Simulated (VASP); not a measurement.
# CdS: convergence, band structure

CdS, Fm-3m (no. 225), 2 atoms in the cell. PBEsol; PAW potentials Cd, S (PBE set). VASP 6.6.1.

Wanted: band energies at the path's corners within 0.02 eV; smallest gap over path and mesh within 0.01 eV.

What the run is for: bands; Accuracy asked: standard; Route: KPOINTS_OPT.

Band energies at the path's corners: counted from the valence top.

POSCAR:
```
CdS
1.0
    0.0000000000      2.7532440000      2.7532440000
    2.7532440000      0.0000000000      2.7532440000
    2.7532440000      2.7532440000      0.0000000000
Cd S
1 1
Direct
    0.0000000000      0.0000000000      0.0000000000
    0.5000000000      0.5000000000      0.5000000000
```

The series start from Plane-wave cutoff (eV): 320; k-point mesh: 6 × 6 × 6; k points a path segment: 12; Electronic threshold (eV): 1e-6; Precision mode (PREC): Accurate; Bands in all (NBANDS): 21; Aspherical gradient terms in the spheres (LASPH): yes. Each series keeps the choices made before it, and each single choice may use up half of a tolerance.

## Plane-wave cutoff (eV)

| Plane-wave cutoff (eV) | Band energies at the path's corners, largest deviation (eV) | Smallest gap over path and mesh (eV) | Time (s) |
|---|---|---|---|
| 220 | 0.049 | 0.085 | 7.9 |
| 280 | 0.012 | 0.110 | 9.9 |
| 320 | 0.008 | 0.110 | 9.1 |
| 360 | 0.005 | 0.112 | 9.9 |
| 440 | 0.001 | 0.116 | 22 |
| 550 (reference) | 0.000 | 0.117 | 27 |

Chosen: 440, the loosest value from which every tighter one stays within half of the tolerance.

## k-point mesh

| k-point mesh | Band energies at the path's corners, largest deviation (eV) | Smallest gap over path and mesh (eV) | Time (s) |
|---|---|---|---|
| 3 × 3 × 3 | 0.139 | 0.000 | 19 |
| 4 × 4 × 4 | 0.048 | 0.075 | 21 |
| 5 × 5 × 5 | 0.019 | 0.104 | 22 |
| 6 × 6 × 6 | 0.007 | 0.116 | 22 |
| 7 × 7 × 7 | 0.003 | 0.121 | 26 |
| 9 × 9 × 9 (reference) | 0.000 | 0.123 | 25 |

Chosen: 7 × 7 × 7.

Taking the looser value saves no time here.

## Electronic threshold (eV)

| Electronic threshold (eV) | Band energies at the path's corners, largest deviation (eV) | Smallest gap over path and mesh (eV) | Time (s) |
|---|---|---|---|
| 0.001 | 0.005 | 0.121 | 10 |
| 0.0001 | 0.002 | 0.128 | 11 |
| 1e-5 | 0.001 | 0.127 | 12 |
| 1e-6 | 0.000 | 0.126 | 14 |
| 1e-7 (reference) | 0.000 | 0.126 | 16 |

Chosen: 0.001.

## Precision mode (PREC)

| Precision mode (PREC) | Band energies at the path's corners, largest deviation (eV) | Smallest gap over path and mesh (eV) | Time (s) |
|---|---|---|---|
| SingleN | 0.002 | 0.121 | 5.5 |
| Normal | 0.000 | 0.121 | 6.1 |
| Accurate (reference) | 0.000 | 0.121 | 10 |

Chosen: SingleN.

## Bands in all (NBANDS)

| Bands in all (NBANDS) | Band energies at the path's corners, largest deviation (eV) | Smallest gap over path and mesh (eV) | Time (s) |
|---|---|---|---|
| 11 | 0.004 | 0.119 | 3.5 |
| 12 | 0.004 | 0.119 | 3.7 |
| 13 | 0.004 | 0.119 | 4.0 |
| 15 | 0.004 | 0.119 | 4.4 |
| 21 | 0.002 | 0.121 | 5.5 |
| 31 (reference) | 0.000 | 0.123 | 8.3 |

Chosen: 11.

## Aspherical gradient terms in the spheres (LASPH)

| Aspherical gradient terms in the spheres (LASPH) | Band energies at the path's corners, largest deviation (eV) | Smallest gap over path and mesh (eV) | Time (s) |
|---|---|---|---|
| yes | 0.000 | 0.119 | 3.5 |
| no | 0.000 | 0.119 | 3.1 |

Chosen: yes; no other choice that stays within half of the tolerance saves 30 % of the time.

Also changed on the way, by series that aren't shown: k points a path segment: 5.

## All choices together

| Input | Band energies at the path's corners, largest deviation (eV) | Smallest gap over path and mesh (eV) | Time (s) |
|---|---|---|---|
| the program's defaults (naive) | 0.038 | 0.106 | 3.1 |
| chosen settings | 0.005 | 0.119 | 3.5 |
| reference settings throughout | 0.000 | 0.125 | 107 |

The tolerance is met.

## The input

INCAR:
```
SYSTEM = CdS
ALGO = Normal ; EDIFF = 0.001
EFERMI = MIDGAP ; ENCUT = 440
GGA = PS ; GGA_COMPAT = .FALSE.
ISMEAR = 0 ; LASPH = .TRUE.
LCHARG = .FALSE. ; LREAL = .FALSE.
LWAVE = .FALSE. ; NBANDS = 11
NELM = 120 ; PREC = SingleN
SIGMA = 0.03
```

KPOINTS:
```
Automatic mesh
0
Gamma
  7 7 7
  0 0 0
```

KPOINTS_OPT:
```
path GXWKGLUWLK,UX
5
line-mode
reciprocal
 0.0000000000  0.0000000000  0.0000000000  G
 0.5000000000  0.0000000000  0.5000000000  X

 0.5000000000  0.0000000000  0.5000000000  X
 0.5000000000  0.2500000000  0.7500000000  W

 0.5000000000  0.2500000000  0.7500000000  W
 0.3750000000  0.3750000000  0.7500000000  K

 0.3750000000  0.3750000000  0.7500000000  K
 0.0000000000  0.0000000000  0.0000000000  G

 0.0000000000  0.0000000000  0.0000000000  G
 0.5000000000  0.5000000000  0.5000000000  L

 0.5000000000  0.5000000000  0.5000000000  L
 0.6250000000  0.2500000000  0.6250000000  U

 0.6250000000  0.2500000000  0.6250000000  U
 0.5000000000  0.2500000000  0.7500000000  W

 0.5000000000  0.2500000000  0.7500000000  W
 0.5000000000  0.5000000000  0.5000000000  L

 0.5000000000  0.5000000000  0.5000000000  L
 0.3750000000  0.3750000000  0.7500000000  K

 0.6250000000  0.2500000000  0.6250000000  U
 0.5000000000  0.0000000000  0.5000000000  X
```

Commands:
```
cat potpaw_PBE.64/Cd/POTCAR potpaw_PBE.64/S/POTCAR > POTCAR
mpirun -np 1 vasp_std > vasp.out
```

Limits: PBEsol gaps are mostly well below measured ones.

The chosen input took VASP 6.6.1 3.5 s on 1 core (Intel Xeon 6975P-C (Granite Rapids)), a shared host.

## An input that fails: fixed density asked without a density file (and a path of k points in place of the mesh)

VASP's message: ERROR: charge density could not be read from file CHGCAR for ICHARG>10.

Changes against the starting input:
```
- NELM = 120
+ NELM = 50
+ ICHARG = 11
```
